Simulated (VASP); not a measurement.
# NbRu (Cmmm) in VASP: further runs

The runs below take NbRu through single point, with PBEsol.

Everything below comes from runs of VASP 6.6.1. Logs are shortened: lines on timing, memory, paths and dates and some standing lists are left out, and cuts for length are marked.

## (1) The cell of the first run

Symmetry: Cmmm, No. 65, orthorhombic system. The conventional cell has a = 4.163 Å, b = 4.322 Å, c = 3.380 Å, α = 90.00°, β = 90.00°, γ = 90.00°. Nb (site symmetry mmm) has 8 Ru at 2.68 to 2.74 Å and 6 Nb at 3.00 to 3.38 Å within 3.5 Å. Ru (site symmetry mmm) has 8 Nb at 2.68 to 2.74 Å and 6 Ru at 3.00 to 3.38 Å within 3.5 Å.

## (2) Single point, PBEsol (strain +0.0375 x Voigt [0, 0, 0, 0, 0, 1])

INCAR reads:

```
SYSTEM = NbRu
PREC     = Accurate       ! precision mode
ENCUT    = 520            ! plane-wave cutoff, eV
EDIFF    = 1E-6           ! SCF threshold, eV
ISMEAR   = 0              ! smearing method
SIGMA    = 0.15           ! smearing width, eV
LREAL    = .FALSE.        ! projectors in reciprocal space
LASPH    = .TRUE.         ! aspherical terms in the spheres
NELM     = 60             ! most SCF steps
ALGO     = Fast           ! electronic algorithm
ISIF     = 2              ! what is computed and relaxed
LWAVE    = .FALSE.        ! write WAVECAR
LCHARG   = .FALSE.        ! write CHGCAR
GGA      = PS             ! functional
NBANDS   = 20             ! bands
```

KPOINTS reads:

```
Automatic mesh
0
G
  16 16 14
  0 0 0
```

POSCAR reads:

```
NbRu
1.0
    3.0000000000      0.0562500000      0.0000000000
    0.0562500000      3.0000000000      0.0000000000
    0.0000000000      0.0000000000      3.3800000000
Nb Ru
1 1
Direct
    0.0000000000      0.0000000000      0.0000000000
    0.5000000000      0.5000000000      0.5000000000
```

Potentials or basis: VASP PAW PBE potentials, release 64 (Nb_sv, Ru_pv).

The run is started by

```sh
$ cat potpaw_PBE.64/Nb_sv/POTCAR potpaw_PBE.64/Ru_pv/POTCAR > POTCAR
$ mpirun -np 1 vasp_std > vasp.out
```

OUTCAR:

```text
SYSTEM = NbRu
   PREC = Accurate
   ENCUT = 520
   EDIFF = 1E-6
   ISMEAR = 0
   LREAL = .FALSE.
   LASPH = .TRUE.
   NELM = 60
   ISIF = 2
   GGA = PS

 ion  position               nearest neighbor table
   1  0.000  0.000  0.000-   2 2.68   2 2.68   2 2.68   2 2.68   2 2.74   2 2.74   2 2.74   2 2.74

   2  0.500  0.500  0.500-   1 2.68   1 2.68   1 2.68   1 2.68   1 2.74   1 2.74   1 2.74   1 2.74

  LATTYP: Found a base centered orthorhombic cell.
 ALAT       =     4.1630911742
 B/A-ratio  =     1.0382165605
 C/A-ratio  =     0.8118967033

  Lattice vectors:

 A1 = (  -0.0562500000,  -3.0000000000,   0.0000000000)
 A2 = (   3.0000000000,   0.0562500000,   0.0000000000)
 A3 = (   0.0000000000,   0.0000000000,   3.3800000000)

Analysis of symmetry for initial positions (statically):
=====================================================================
 Subroutine PRICEL returns:
 Original cell was already a primitive cell.

 Routine SETGRP: Setting up the symmetry group for a
 base centered orthorhombic supercell.

 Subroutine GETGRP returns: Found  8 space group operations
 (whereof  8 operations were pure point group operations)
 out of a pool of  8 trial point group operations.

The static configuration has the point symmetry D_2h.

Analysis of symmetry for dynamics (positions and initial velocities):
=====================================================================
 Subroutine PRICEL returns:
 Original cell was already a primitive cell.

 Routine SETGRP: Setting up the symmetry group for a
 base centered orthorhombic supercell.

 Subroutine GETGRP returns: Found  8 space group operations
 (whereof  8 operations were pure point group operations)
 out of a pool of  8 trial point group operations.

The dynamic configuration has the point symmetry D_2h.

 Subroutine INISYM returns: Found  8 space group operations
 (whereof  8 operations are pure point group operations),
 and found     1 'primitive' translations

----------------------------------------------------------------------------------------

                                     Primitive cell

  volume of cell :      30.4093

  direct lattice vectors                    reciprocal lattice vectors
     3.000000000  0.056250000  0.000000000     0.333450562 -0.006252198  0.000000000
     0.056250000  3.000000000  0.000000000    -0.006252198  0.333450562  0.000000000
     0.000000000  0.000000000  3.380000000     0.000000000  0.000000000  0.295857988

  length of vectors
     3.000527297  3.000527297  3.380000000     0.333509171  0.333509171  0.295857988

  position of ions in fractional coordinates (direct lattice)
     0.000000000  0.000000000  0.000000000
     0.500000000  0.500000000  0.500000000

  ion indices of the primitive-cell ions
   primitive index   ion index
                 1           1
                 2           2

----------------------------------------------------------------------------------------

 KPOINTS: Automatic mesh

Automatic generation of k-mesh.
 Grid dimensions read from file:
 generate k-points for:   16   16   14

 Generating k-lattice:

  Cartesian coordinates                     Fractional coordinates (reciprocal lattice)
     0.020840660 -0.000390762  0.000000000     0.062500000  0.000000000  0.000000000
    -0.000390762  0.020840660  0.000000000     0.000000000  0.062500000  0.000000000
     0.000000000  0.000000000  0.021132713     0.000000000  0.000000000  0.071428571

  Length of vectors
     0.020844323  0.020844323  0.021132713

  Shift w.r.t. Gamma in fractional coordinates (k-lattice)
     0.000000000  0.000000000  0.000000000

 Subroutine IBZKPT returns following result:
 ===========================================

 Found    584 irreducible k-points:

 Following reciprocal coordinates:
            Coordinates               Weight
  0.000000  0.000000  0.000000      1.000000
  0.062500  0.000000  0.000000      4.000000
  0.125000  0.000000  0.000000      4.000000
  0.187500  0.000000  0.000000      4.000000
  0.250000  0.000000  0.000000      4.000000
  0.312500  0.000000  0.000000      4.000000
[... 16 lines left out ...]
 -0.125000  0.062500  0.000000      4.000000
 -0.062500  0.062500  0.000000      2.000000
 [... further k-points ...]
   k-points           NKPTS =    584   k-points in BZ     NKDIM =    584   number of bands    NBANDS=     20
   number of dos      NEDOS =    301   number of ions     NIONS =      2
   total plane-waves  NPLWV =  16128
   dimension x,y,z NGX =    24 NGY =   24 NGZ =   28
   dimension x,y,z NGXF=    48 NGYF=   48 NGZF=   56
   ions per type =               1   1
   NGX,Y,Z   is equivalent  to a cutoff of  13.30, 13.30, 13.77 a.u.
   NGXF,Y,Z  is equivalent  to a cutoff of  26.59, 26.59, 27.54 a.u.
 SYSTEM =  NbRu
   PREC   = accura    normal or accurate (medium, high low for compatibility)
   ISTART =      0    job   : 0-new  1-cont  2-samecut
   ICHARG =      2    charge: 1-file 2-atom 10-const
   ISPIN  =      1    spin polarized calculation?
   LNONCOLLINEAR =      F non collinear calculations
   LSORBIT =      F    spin-orbit coupling
   LASPH  =      T    aspherical Exc in radial PAW
   ENCUT  =  520.0 eV  38.22 Ry    6.18 a.u.   5.58  5.58  6.28*2*pi/ulx,y,z
   NELM   =     60;   NELMIN=  2; NELMDL= -5     # of ELM steps
   EDIFF  = 0.1E-05   stopping-criterion for ELM
   LREAL  =      F    real-space projection
   EDIFFG = 0.1E-04   stopping-criterion for IOM
   NSW    =      0    number of steps for IOM
   IBRION =     -1    ionic relax: 0-MD 1-quasi-New 2-CG
   NFREE  =      0    steps in history (QN), initial steepest desc. (CG)
   ISIF   =      2    stress and relaxation
   ISYM   =      2    0-nonsym 1-usesym 2-fastsym
   POTIM  = 0.5000    time-step for ionic-motion
   TEBEG  =    0.0;   TEEND  =   0.0 temperature during run
   PSTRESS=    0.0 pullay stress
   NELECT =      27.0000    total number of electrons
   NUPDOWN=      -1.0000    fix difference up-down
   EMIN   =  10.00;   EMAX   =-10.00  energy-range for DOS
   EFERMI =   0.00;   METHOD = LEGACY
   ISMEAR =     0;   SIGMA  =   0.15  broadening in eV -4-tet -1-fermi 0-gaus
   EFERMI_NEDOS =   21; number of points for ismear=-14 and -15
   IALGO  =     68    algorithm
   IMIX   =      4    mixing-type and parameters
     AMIX     =   0.40;   BMIX     =  1.00
     AMIX_MAG =   1.60;   BMIX_MAG =  1.00
  volume/ion in A,a.u.               =      15.20       102.61
  Fermi-wavevector in a.u.,A,eV,Ry     =   1.573478  2.973442 33.685739  2.475832
  Thomas-Fermi vector in A             =   2.674756
   LORBIT       =      0    0 simple, 1 ext, 2 COOP (PROOUT), +10 PAW based schemes
   GGA     = PS    functional components
   LHFCALC =     F    Hartree Fock is set to
   AEXX    =    0.0000 exact exchange contribution
   IVDW    =     0    specifies the selected vdW correction
   LEPSILON=     F    determine dielectric tensor
   LRPA    =     F    only Hartree local field effects (RPA)
 non-spin polarized calculation
 RMM-DIIS sequential band-by-band and
 Gauss-broadening in eV      SIGMA  =   0.15
  energy-cutoff  :      520.00
  volume of cell :       30.41
 maximum number of plane-waves:       836
   NGX = 11   NGY = 11   NGZ = 13

 number of electron      27.0000001 magnetization

 Free energy of the ion-electron system (eV)
  ---------------------------------------------------
  ext. energy  EPLUGINS =         0.00000000
  ---------------------------------------------------
  free energy    TOTEN  =       -21.47119864 eV

  energy without entropy =      -21.44531462  energy(sigma->0) =      -21.45825663

 E-fermi :  12.8846     XC(G=0): -13.5681

 val. band max:       12.8840140990   @ k =   0.1875   0.1875   0.4286
 cond. band min:      12.8857427339   @ k =  -0.1250   0.1250   0.4286
 fundamental gap:      0.0017286349
 Fermi energy:        12.8846357356

 k-point     1 :       0.0000    0.0000    0.0000
  band No.  band energies     occupation
      1     -42.3241      2.00000
      2     -29.9534      2.00000
      3     -29.8796      2.00000
      4     -29.8456      2.00000
      5     -18.3025      2.00000
      6     -18.1149      2.00000
[... 12 lines left out ...]
     19      19.8178      0.00000
     20      22.7243      0.00000

 k-point     2 :       0.0625    0.0000    0.0000
  band No.  band energies     occupation
      1     -42.3219      2.00000
      2     -29.9522      2.00000
      3     -29.8827      2.00000
      4     -29.8484      2.00000
      5     -18.3020      2.00000
      6     -18.1334      2.00000
[... 12 lines left out ...]
     19      20.3707      0.00000
     20      22.5923      0.00000

 k-point     3 :       0.1250    0.0000    0.0000
  band No.  band energies     occupation
      1     -42.3158      2.00000
      2     -29.9488      2.00000
      3     -29.8955      2.00000
      4     -29.8521      2.00000
      5     -18.3007      2.00000
      6     -18.2049      2.00000
[... 12 lines left out ...]
     19      21.5308      0.00000
     20      21.9066      0.00000

 k-point     4 :       0.1875    0.0000    0.0000
  band No.  band energies     occupation
      1     -42.3067      2.00000
      2     -29.9437      2.00000
      3     -29.9202      2.00000
      4     -29.8520      2.00000
      5     -18.3150      2.00000
      6     -18.2986      2.00000
[... 12 lines left out ...]
     19      20.9439      0.00000
     20      22.8985      0.00000

 k-point     5 :       0.2500    0.0000    0.0000
  band No.  band energies     occupation
      1     -42.2959      2.00000
      2     -29.9519      2.00000
      3     -29.9378      2.00000
      4     -29.8491      2.00000
      5     -18.4434      2.00000
      6     -18.2963      2.00000
[... 12 lines left out ...]
     19      19.9593      0.00000
     20      24.3525      0.00000
[... 353 lines left out ...]
      6     -18.2960      2.00000
[... 12 lines left out ...]
     19      20.1159      0.00000
     20      24.4520      0.00000

 k-point    22 :      -0.1875    0.0625    0.0000
  band No.  band energies     occupation
      1     -42.3046      2.00000
      2     -29.9424      2.00000
      3     -29.9184      2.00000
      4     -29.8594      2.00000
      5     -18.3159      2.00000
      6     -18.2988      2.00000
[... 12 lines left out ...]
     19      21.1135      0.00000
     20      23.0733      0.00000

 k-point    23 :      -0.1250    0.0625    0.0000
  band No.  band energies     occupation
      1     -42.3138      2.00000
      2     -29.9475      2.00000
      3     -29.8940      2.00000
      4     -29.8590      2.00000
      5     -18.3009      2.00000
      6     -18.2077      2.00000
[... 12 lines left out ...]
     19      21.8301      0.00000
     20      22.0870      0.00000

 k-point    24 :      -0.0625    0.0625    0.0000
  band No.  band energies     occupation
      1     -42.3198      2.00000
      2     -29.9509      2.00000
      3     -29.8837      2.00000
      4     -29.8529      2.00000
      5     -18.3020      2.00000
      6     -18.1446      2.00000
[... 12 lines left out ...]
     19      20.8423      0.00000
     20      22.6588      0.00000

 [... further k-points ...]

------------------------ aborting loop because EDIFF is reached ----------------------------------------

  FORCE on cell =-STRESS in cart. coord.  units (eV):
  Direction    XX          YY          ZZ          XY          YZ          ZX
  --------------------------------------------------------------------------------------
  -------------------------------------------------------------------------------------
  Total        0.9142371      0.9142371      0.7917503     -0.4555622      0.0000000      0.0000000
  in kB       48.1684796     48.1684796     41.7150064    -24.0022371      0.0000000      0.0000000
  external PRESSURE =      46.0173219 kB  Pullay stress =       0.0000000 kB

 VOLUME and BASIS-vectors are now :
 -----------------------------------------------------------------------------
  energy-cutoff  :      520.00
  volume of cell :       30.41
      direct lattice vectors                 reciprocal lattice vectors
     3.000000000  0.056250000  0.000000000     0.333450562 -0.006252198  0.000000000
     0.056250000  3.000000000  0.000000000    -0.006252198  0.333450562  0.000000000
     0.000000000  0.000000000  3.380000000     0.000000000  0.000000000  0.295857988

 POSITION                                       TOTAL-FORCE (eV/Angst)
 -----------------------------------------------------------------------------------
      0.00000      0.00000      0.00000         0.000000      0.000000      0.000000
      1.52812      1.52812      1.69000        -0.000000      0.000000      0.000000
 -----------------------------------------------------------------------------------
    total drift:                                0.000000      0.000000     -0.000000

  FREE ENERGIE OF THE ION-ELECTRON SYSTEM (eV)
  ---------------------------------------------------
  free  energy   TOTEN  =       -21.4711986358 eV

  energy  without entropy=      -21.4453146151  energy(sigma->0) =      -21.45825663
```

Run time: 12 min. Hardware: 1 thread of Intel Xeon 8259CL, shared host; peak memory 0.44 GiB.

What came out:

```
Free energy            : -21.4712 eV
Pressure               : 4.6 GPa
Band gap on the k mesh : zero (an odd number of electrons rules out a gap without spin polarisation)
```

Caveat: the cell differs from its parent crystal (strain +0.0375 x Voigt [0, 0, 0, 0, 0, 1]); the cell stands under pressure; the PAW data sets were made with another functional, which shifts forces and pressure a little.

## (3) Single point, PBEsol (strain +0.0125 x Voigt [0, 0, 0, 0, 0, 1])

INCAR reads:

```
  ALGO = Fast
  EDIFF = 1E-7
  ENCUT = 520
  GGA = PS
  ISIF = 2
  ISMEAR = 0
  LASPH = T
  LCHARG = F
  LREAL = F
  LWAVE = F
  NBANDS = 20
  NELM = 100
  PREC = Accurate
  SIGMA = 0.15
```

KPOINTS reads:

```
k-points
0
Gamma
  16 16 14
```

POSCAR reads:

```
NbRu
1.0
    3.0000000000      0.0187500000      0.0000000000
    0.0187500000      3.0000000000      0.0000000000
    0.0000000000      0.0000000000      3.3800000000
Nb Ru
1 1
Direct
    0.0000000000      0.0000000000      0.0000000000
    0.5000000000      0.5000000000      0.5000000000
```

Potentials or basis: VASP PAW PBE potentials, release 64 (Nb_sv, Ru_pv).

The run is started by

```sh
$ cat potpaw_PBE.64/Nb_sv/POTCAR potpaw_PBE.64/Ru_pv/POTCAR > POTCAR
$ mpirun -np 1 vasp_std > vasp.out
```

It took 16 min on 1 thread of Intel Xeon 8259CL, shared host; peak memory 0.44 GiB.

It converged, with:

| Item | Value |
| --- | --- |
| Free energy | -21.4792 eV |
| Pressure | 4.4 GPa |
| Band gap on the k mesh | zero (an odd number of electrons rules out a gap without spin polarisation) |

Stress tensor (GPa, compression positive):
```
 4.72 -0.81  0.00
-0.81  4.72  0.00
 0.00  0.00  3.75
```

Levels at points of the mesh, in eV from the Fermi level:
```tsv
k point	band 10	band 11	band 12	band 13	band 14	band 15	band 16	band 17
(0.00, 0.00, 0.00)	-5.67	-2.44	-2.27	-1.34	0.25	1.74	3.86	3.97
(0.50, 0.00, 0.00)	-3.55	-2.50	-2.15	-1.84	-1.10	-0.93	0.26	1.98
(0.50, 0.50, 0.00)	-4.69	-4.65	0.54	1.32	2.02	2.24	2.89	4.36
(0.00, 0.00, 0.50)	-3.96	-2.66	-1.63	-1.63	-0.64	0.20	0.61	0.63
(0.50, 0.00, 0.50)	-3.41	-3.39	-0.88	0.77	0.79	1.13	1.32	3.70
(0.50, 0.50, 0.50)	-3.18	-3.12	-2.60	-2.51	-0.25	0.58	3.22	4.49
```

Caveat: the cell differs from its parent crystal (strain +0.0125 x Voigt [0, 0, 0, 0, 0, 1]); the cell stands under pressure; the PAW data sets were made with another functional, which shifts forces and pressure a little.
